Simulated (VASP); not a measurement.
# Ta2O5 (P2/m) in VASP: a series of runs

Runs on Ta2O5. Level: PBEsol. Tasks: single point.

Everything below comes from runs of VASP 6.6.1. Logs are shortened: lines on timing, memory, paths and dates and some standing lists are left out, and cuts for length are marked.

## Step 1: The cell of the first run

Symmetry: P2/m, No. 10, monoclinic system. The conventional cell has a = 3.680 Å, b = 3.859 Å, c = 6.452 Å, α = 90.00°, β = 98.58°, γ = 90.00°. Ta (site symmetry 2/m) has 6 O at 1.93 to 2.31 Å within 2.6 Å. Within 2.4 Å of Ta (site symmetry 2/m) lie 6 O at 1.84 to 2.07 Å. O (site symmetry 2/m) has 2 Ta at 1.93 Å within 2.6 Å. O (site symmetry m) has 3 Ta at 2.02 to 2.31 Å and 9 O at 2.31 to 3.01 Å within 3.1 Å. Within 2.7 Å of O (site symmetry 2/m) lie 2 Ta at 1.93 Å and 4 O at 2.67 Å. Within 2.4 Å of O (site symmetry 2/m) lie 2 Ta at 1.84 Å.

## Step 2: Single point, PBEsol (strain -0.1500 x Voigt [0, 0, 0, 0, 1, 0])

Contents of INCAR:

```
SYSTEM = Ta2O5
PREC = Accurate
ENCUT = 520
EDIFF = 1E-7
ISMEAR = 0
SIGMA = 0.03
LREAL = .False.
LASPH = .True.
NELM = 60
ALGO = Normal
ISIF = 2
LWAVE = .False.
LCHARG = .True.
GGA = PS
LELF = .True.
LVHAR = .True.
NBANDS = 35
```

Contents of KPOINTS:

```
regular mesh
0
Gamma
  10 10 6
  0 0 0
```

Contents of POSCAR:

```
Ta2O5
1.0
    3.6699850995      0.0000000000     -0.2752488825
    0.0000000000      3.8590866788      0.0000000000
   -0.4825111801      0.0000000000      6.4334824007
Ta O
2 5
Direct
    0.5000000000      0.0000000000      0.5000000000
    0.0000000000      0.0000000000      0.0000000000
    0.5000000000      0.5000000000      0.5000000000
    0.0000000000      0.0000000000      0.6792500371
    0.0000000000      0.5000000000      0.0000000000
    0.5000000000      0.0000000000      0.0000000000
    0.0000000000      0.0000000000      0.3207499629
```

Potentials or basis: VASP PAW PBE potentials, release 64 (Ta_pv, O).

Command:

```
cat potpaw_PBE.64/Ta_pv/POTCAR potpaw_PBE.64/O/POTCAR > POTCAR
mpirun -np 1 vasp_std > vasp.out
```

OUTCAR:

```text
SYSTEM = Ta2O5
   PREC = Accurate
   ENCUT = 520
   EDIFF = 1E-7
   ISMEAR = 0
   LREAL = .False.
   LASPH = .True.
   NELM = 60
   ISIF = 2
   GGA = PS

 ion  position               nearest neighbor table
   1  0.500  0.000  0.500-   3 1.93   3 1.93   4 2.02   7 2.02   4 2.31   7 2.31   2 3.47   2 3.47

   2  0.000  0.000  0.000-   6 1.84   6 1.84   5 1.93   5 1.93   4 2.07   7 2.07   1 3.47   1 3.47

   3  0.500  0.500  0.500-   1 1.93   1 1.93
   4  0.000  0.000  0.679-   1 2.02   2 2.07   1 2.31
   5  0.000  0.500  0.000-   2 1.93   2 1.93
   6  0.500  0.000  0.000-   2 1.84   2 1.84
   7  0.000  0.000  0.321-   1 2.02   2 2.07   1 2.31

  LATTYP: Found a simple monoclinic cell.
 ALAT       =     3.6802924582
 B/A-ratio  =     1.0485815251
 C/A-ratio  =     1.7529995971
 COS(beta)  =    -0.1491609696

  Lattice vectors:

 A1 = (   3.6699850995,   0.0000000000,  -0.2752488825)
 A2 = (   0.0000000000,   3.8590866788,   0.0000000000)
 A3 = (  -0.4825111801,   0.0000000000,   6.4334824007)

Analysis of symmetry for initial positions (statically):
=====================================================================
 Subroutine PRICEL returns:
 Original cell was already a primitive cell.

 Routine SETGRP: Setting up the symmetry group for a
 simple monoclinic supercell.

 Subroutine GETGRP returns: Found  4 space group operations
 (whereof  4 operations were pure point group operations)
 out of a pool of  4 trial point group operations.

The static configuration has the point symmetry C_2h.

Analysis of symmetry for dynamics (positions and initial velocities):
=====================================================================
 Subroutine PRICEL returns:
 Original cell was already a primitive cell.

 Routine SETGRP: Setting up the symmetry group for a
 simple monoclinic supercell.

 Subroutine GETGRP returns: Found  4 space group operations
 (whereof  4 operations were pure point group operations)
 out of a pool of  4 trial point group operations.

The dynamic configuration has the point symmetry C_2h.

 Subroutine INISYM returns: Found  4 space group operations
 (whereof  4 operations are pure point group operations),
 and found     1 'primitive' translations

----------------------------------------------------------------------------------------

                                     Primitive cell

  volume of cell :      90.6035

  direct lattice vectors                    reciprocal lattice vectors
     3.669985099  0.000000000 -0.275248883     0.274022044  0.000000000  0.020551653
     0.000000000  3.859086679  0.000000000     0.000000000  0.259128670  0.000000000
    -0.482511180  0.000000000  6.433482401     0.011723707  0.000000000  0.156316091

  length of vectors
     3.680292458  3.859086679  6.451551196     0.274791651  0.259128670  0.156755113

  position of ions in fractional coordinates (direct lattice)
     0.500000000  0.000000000  0.500000000
     0.000000000  0.000000000  0.000000000
     0.500000000  0.500000000  0.500000000
     0.000000000  0.000000000  0.679250037
     0.000000000  0.500000000  0.000000000
     0.500000000  0.000000000  1.000000000
     0.000000000  0.000000000  0.320749963

  ion indices of the primitive-cell ions
   primitive index   ion index
                 1           1
                 2           2
                 3           3
                 4           4
                 5           5
                 6           6
                 7           7

----------------------------------------------------------------------------------------

 KPOINTS: regular mesh

Automatic generation of k-mesh.
 Grid dimensions read from file:
 generate k-points for:   10   10    6

 Generating k-lattice:

  Cartesian coordinates                     Fractional coordinates (reciprocal lattice)
     0.027402204  0.000000000  0.002055165     0.100000000  0.000000000  0.000000000
     0.000000000  0.025912867  0.000000000     0.000000000  0.100000000  0.000000000
     0.001953951  0.000000000  0.026052682    -0.000000000  0.000000000  0.166666667

  Length of vectors
     0.027479165  0.025912867  0.026125852

  Shift w.r.t. Gamma in fractional coordinates (k-lattice)
     0.000000000  0.000000000  0.000000000

 Subroutine IBZKPT returns following result:
 ===========================================

 Found    192 irreducible k-points:

 Following reciprocal coordinates:
            Coordinates               Weight
  0.000000  0.000000  0.000000      1.000000
  0.100000  0.000000  0.000000      2.000000
  0.200000  0.000000  0.000000      2.000000
  0.300000  0.000000  0.000000      2.000000
  0.400000  0.000000  0.000000      2.000000
  0.500000  0.000000 -0.000000      1.000000
[... 16 lines left out ...]
  0.400000  0.300000  0.000000      4.000000
  0.500000  0.300000 -0.000000      2.000000
 [... further k-points ...]
   k-points           NKPTS =    192   k-points in BZ     NKDIM =    192   number of bands    NBANDS=     35
   number of dos      NEDOS =    301   number of ions     NIONS =      7
   total plane-waves  NPLWV =  40320
   dimension x,y,z NGX =    28 NGY =   30 NGZ =   48
   dimension x,y,z NGXF=    56 NGYF=   60 NGZF=   96
   ions per type =               2   5
   NGX,Y,Z   is equivalent  to a cutoff of  12.65, 12.92, 12.37 a.u.
   NGXF,Y,Z  is equivalent  to a cutoff of  25.30, 25.85, 24.74 a.u.
 SYSTEM =  Ta2O5
   PREC   = accura    normal or accurate (medium, high low for compatibility)
   ISTART =      0    job   : 0-new  1-cont  2-samecut
   ICHARG =      2    charge: 1-file 2-atom 10-const
   ISPIN  =      1    spin polarized calculation?
   LNONCOLLINEAR =      F non collinear calculations
   LSORBIT =      F    spin-orbit coupling
   LASPH  =      T    aspherical Exc in radial PAW
   ENCUT  =  520.0 eV  38.22 Ry    6.18 a.u.   6.84  7.18 12.00*2*pi/ulx,y,z
   NELM   =     60;   NELMIN=  2; NELMDL= -5     # of ELM steps
   EDIFF  = 0.1E-06   stopping-criterion for ELM
   LREAL  =      F    real-space projection
   EDIFFG = 0.1E-05   stopping-criterion for IOM
   NSW    =      0    number of steps for IOM
   IBRION =     -1    ionic relax: 0-MD 1-quasi-New 2-CG
   NFREE  =      0    steps in history (QN), initial steepest desc. (CG)
   ISIF   =      2    stress and relaxation
   ISYM   =      2    0-nonsym 1-usesym 2-fastsym
   POTIM  = 0.5000    time-step for ionic-motion
   TEBEG  =    0.0;   TEEND  =   0.0 temperature during run
   PSTRESS=    0.0 pullay stress
   NELECT =      52.0000    total number of electrons
   NUPDOWN=      -1.0000    fix difference up-down
   EMIN   =  10.00;   EMAX   =-10.00  energy-range for DOS
   EFERMI =   0.00;   METHOD = LEGACY
   ISMEAR =     0;   SIGMA  =   0.03  broadening in eV -4-tet -1-fermi 0-gaus
   EFERMI_NEDOS =   21; number of points for ismear=-14 and -15
   IALGO  =     38    algorithm
   IMIX   =      4    mixing-type and parameters
     AMIX     =   0.40;   BMIX     =  1.00
     AMIX_MAG =   1.60;   BMIX_MAG =  1.00
  volume/ion in A,a.u.               =      12.94        87.35
  Fermi-wavevector in a.u.,A,eV,Ry     =   1.360486  2.570947 25.183342  1.850923
  Thomas-Fermi vector in A             =   2.487144
   LORBIT       =      0    0 simple, 1 ext, 2 COOP (PROOUT), +10 PAW based schemes
   GGA     = PS    functional components
   LHFCALC =     F    Hartree Fock is set to
   AEXX    =    0.0000 exact exchange contribution
   IVDW    =     0    specifies the selected vdW correction
   LEPSILON=     F    determine dielectric tensor
   LRPA    =     F    only Hartree local field effects (RPA)
 non-spin polarized calculation
 Gauss-broadening in eV      SIGMA  =   0.03
  energy-cutoff  :      520.00
  volume of cell :       90.60
 maximum number of plane-waves:      2464
   NGX = 13   NGY = 15   NGZ = 23

 number of electron      52.0000014 magnetization

 Free energy of the ion-electron system (eV)
  ---------------------------------------------------
  ext. energy  EPLUGINS =         0.00000000
  ---------------------------------------------------
  free energy    TOTEN  =       -68.45806290 eV

  energy without entropy =      -68.45784688  energy(sigma->0) =      -68.45795489

 E-fermi :   2.2877     XC(G=0): -10.6955

 val. band max:        2.2771953448   @ k =   0.5000   0.5000   0.5000
 cond. band min:       2.2900594971   @ k =   0.0000   0.1000   0.0000
 fundamental gap:      0.0128641522
 Fermi energy:         2.2877166078

 k-point     1 :       0.0000    0.0000    0.0000
  band No.  band energies     occupation
      1     -34.1778      2.00000
      2     -33.8647      2.00000
      3     -33.7902      2.00000
      4     -32.2355      2.00000
      5     -32.0883      2.00000
      6     -31.8702      2.00000
[... 27 lines left out ...]
     34       8.4031      0.00000
     35       9.4606      0.00000

 k-point     2 :       0.1000    0.0000    0.0000
  band No.  band energies     occupation
      1     -34.1762      2.00000
      2     -33.8642      2.00000
      3     -33.8007      2.00000
      4     -32.2558      2.00000
      5     -32.0919      2.00000
      6     -31.8691      2.00000
[... 27 lines left out ...]
     34       8.4649      0.00000
     35       9.2371      0.00000

 k-point     3 :       0.2000    0.0000    0.0000
  band No.  band energies     occupation
      1     -34.1720      2.00000
      2     -33.8629      2.00000
      3     -33.8279      2.00000
      4     -32.3117      2.00000
      5     -32.0974      2.00000
      6     -31.8664      2.00000
[... 27 lines left out ...]
     34       8.7312      0.00000
     35       8.9259      0.00000
[... 723 lines left out ...]
 k-point    23 :       0.4000    0.3000    0.0000
  band No.  band energies     occupation
      1     -34.1603      2.00000
      2     -33.9387      2.00000
      3     -33.8837      2.00000
      4     -32.4372      2.00000
      5     -32.0974      2.00000
      6     -31.9461      2.00000
[... 27 lines left out ...]
     34      10.1223      0.00000
     35      10.9126      0.00000

 k-point    24 :       0.5000    0.3000   -0.0000
  band No.  band energies     occupation
      1     -34.1591      2.00000
      2     -33.9382      2.00000
      3     -33.8936      2.00000
      4     -32.4591      2.00000
      5     -32.0975      2.00000
      6     -31.9450      2.00000
[... 27 lines left out ...]
     34      10.2804      0.00000
     35      11.0295      0.00000

 [... further k-points ...]

------------------------ aborting loop because EDIFF is reached ----------------------------------------

  FORCE on cell =-STRESS in cart. coord.  units (eV):
  Direction    XX          YY          ZZ          XY          YZ          ZX
  --------------------------------------------------------------------------------------
  -------------------------------------------------------------------------------------
  Total        3.2078539      0.9714345      1.8175566      0.0000000      0.0000000      5.7222121
  in kB       56.7257193     17.1782523     32.1405558      0.0000000      0.0000000    101.1880874
  external PRESSURE =      35.3481758 kB  Pullay stress =       0.0000000 kB

 VOLUME and BASIS-vectors are now :
 -----------------------------------------------------------------------------
  energy-cutoff  :      520.00
  volume of cell :       90.60
      direct lattice vectors                 reciprocal lattice vectors
     3.669985099  0.000000000 -0.275248883     0.274022044  0.000000000  0.020551653
     0.000000000  3.859086679  0.000000000     0.000000000  0.259128670  0.000000000
    -0.482511180  0.000000000  6.433482401     0.011723707  0.000000000  0.156316091

 POSITION                                       TOTAL-FORCE (eV/Angst)
 -----------------------------------------------------------------------------------
      1.59374      0.00000      3.07912         0.000000      0.000000     -0.000000
      0.00000      0.00000      0.00000         0.000000      0.000000     -0.000000
      1.59374      1.92954      3.07912         0.000000      0.000000     -0.000000
     -0.32775      0.00000      4.36994        -0.373261     -0.000000      0.174821
      0.00000      1.92954      0.00000        -0.000000      0.000000     -0.000000
      1.83499      0.00000     -0.13762         0.000000      0.000000     -0.000000
     -0.15477      0.00000      2.06354         0.373261      0.000000     -0.174821
 -----------------------------------------------------------------------------------
    total drift:                               -0.000000      0.000000      0.000000

  FREE ENERGIE OF THE ION-ELECTRON SYSTEM (eV)
  ---------------------------------------------------
  free  energy   TOTEN  =       -68.4580628983 eV

  energy  without entropy=      -68.4578468753  energy(sigma->0) =      -68.45795489
```

Run time: 4.5 min. Hardware: 1 thread of Intel Xeon 6975P-C (Granite Rapids), shared host; peak memory 0.54 GiB.

What came out:

| Property | Result |
| --- | --- |
| Free energy | -68.4581 eV |
| Pressure | 3.5 GPa |
| Largest force | 0.412 eV/Å |
| Band gap on the k mesh | zero (bands 26 and 27 overlap by 0.02 eV) |

Forces on the atoms (eV/Å):
```
Ta   0.000  0.000  0.000
Ta   0.000  0.000  0.000
O    0.000  0.000  0.000
O   -0.373  0.000  0.175
O    0.000  0.000  0.000
O    0.000  0.000  0.000
O    0.373  0.000 -0.175
```

Stress tensor (GPa, compression positive):
```
 5.67  0.00 10.12
 0.00  1.72  0.00
10.12  0.00  3.21
```

Caveat: the cell differs from its parent crystal (strain -0.1500 x Voigt [0, 0, 0, 0, 1, 0]); the cell stands under pressure; the PAW data sets were made with another functional, which shifts forces and pressure a little; spin-orbit coupling is left out, which moves the levels of the heavy elements.

## Step 3: Single point, PBEsol (strain +0.1312 x Voigt [0, 0, 0, 0, 1, 0])

Contents of INCAR:

```
SYSTEM = Ta2O5
PREC     = Accurate       ! precision mode
ENCUT    = 520            ! plane-wave cutoff, eV
EDIFF    = 1E-6           ! SCF threshold, eV
ISMEAR   = 0              ! smearing method
SIGMA    = 0.03           ! smearing width, eV
LREAL    = .FALSE.        ! projectors in reciprocal space
LASPH    = .TRUE.         ! aspherical terms in the spheres
NELM     = 60             ! most SCF steps
ALGO     = Normal         ! electronic algorithm
ISIF     = 2              ! what is computed and relaxed
LWAVE    = .FALSE.        ! write WAVECAR
LCHARG   = .TRUE.         ! write CHGCAR
GGA      = PS             ! functional
LELF     = .TRUE.         ! ELF
LVHAR    = .TRUE.       
NBANDS   = 35             ! bands
```

Contents of KPOINTS:

```
Automatic mesh
0
G
  10 10 6
  0 0 0
```

POSCAR, as its differences from that of step 2:

```diff
@@ -2,5 +2,5 @@
 1.0
-    3.6699850995      0.0000000000     -0.2752488825
+    3.6699850995      0.0000000000      0.2407510225
     0.0000000000      3.8590866788      0.0000000000
-   -0.4825111801      0.0000000000      6.4334824007
+    0.4220364455      0.0000000000      6.4334824007
 Ta O
```

Potentials or basis: VASP PAW PBE potentials, release 64 (Ta_pv, O).

Command:

```
cat potpaw_PBE.64/Ta_pv/POTCAR potpaw_PBE.64/O/POTCAR > POTCAR
mpirun -np 1 vasp_std > vasp.out
```

Run time: 4.3 min. Hardware: 1 thread of Intel Xeon 6975P-C (Granite Rapids), shared host; peak memory 0.54 GiB.

Results (log left out):

| Property | Result |
| --- | --- |
| Free energy | -68.5615 eV |
| Pressure | 2.9 GPa |
| Largest force | 0.411 eV/Å |
| Band gap on the k mesh | 0.04 eV (least direct gap 0.71 eV) |

Forces in eV/Å, atoms in the order of the input:
```
Ta   0.000  0.000  0.000
Ta   0.000  0.000  0.000
O    0.000  0.000  0.000
O    0.393  0.000  0.119
O    0.000  0.000  0.000
O    0.000  0.000  0.000
O   -0.393  0.000 -0.119
```

Stress tensor (GPa, compression positive):
```
 4.54  0.00 -8.66
 0.00  1.59  0.00
-8.66  0.00  2.50
```

Levels at points of the mesh, in eV from the valence-band top:
| k point | band 22 | band 23 | band 24 | band 25 | band 26 | band 27 | band 28 | band 29 | band 30 | band 31 |
| --- | --- | --- | --- | --- | --- | --- | --- | --- | --- | --- |
| (0.00, 0.00, 0.00) | -1.99 | -1.52 | -1.03 | -0.89 | -0.74 | 0.04 | 0.84 | 1.48 | 2.23 | 2.39 |
| (0.50, 0.00, 0.00) | -2.53 | -1.92 | -1.70 | -1.33 | -1.32 | 0.35 | 0.65 | 2.62 | 3.08 | 3.20 |
| (0.00, 0.50, 0.00) | -2.75 | -2.45 | -1.73 | -1.28 | -0.88 | 0.28 | 2.48 | 3.90 | 4.24 | 5.01 |
| (0.50, 0.50, 0.00) | -2.59 | -2.08 | -1.51 | -1.07 | 0.00 | 0.71 | 3.20 | 3.62 | 4.59 | 5.79 |
| (0.00, 0.00, 0.50) | -2.28 | -2.01 | -1.45 | -0.91 | -0.74 | 0.85 | 1.07 | 1.86 | 2.19 | 2.35 |
| (0.50, 0.00, 0.50) | -2.46 | -2.21 | -1.62 | -1.33 | -1.15 | 0.36 | 0.97 | 1.66 | 2.83 | 3.86 |
| (0.00, 0.50, 0.50) | -2.76 | -2.59 | -1.68 | -1.58 | -1.56 | 1.26 | 2.40 | 3.91 | 4.25 | 5.40 |
| (0.50, 0.50, 0.50) | -3.38 | -3.25 | -2.40 | -0.94 | 0.00 | 1.05 | 2.98 | 3.64 | 4.51 | 5.86 |

Caveat: the cell differs from its parent crystal (strain +0.1312 x Voigt [0, 0, 0, 0, 1, 0]); the PAW data sets were made with another functional, which shifts forces and pressure a little; spin-orbit coupling is left out, which moves the levels of the heavy elements. A k mesh can miss the band edges.

(Part 1 of 2 ends here.)
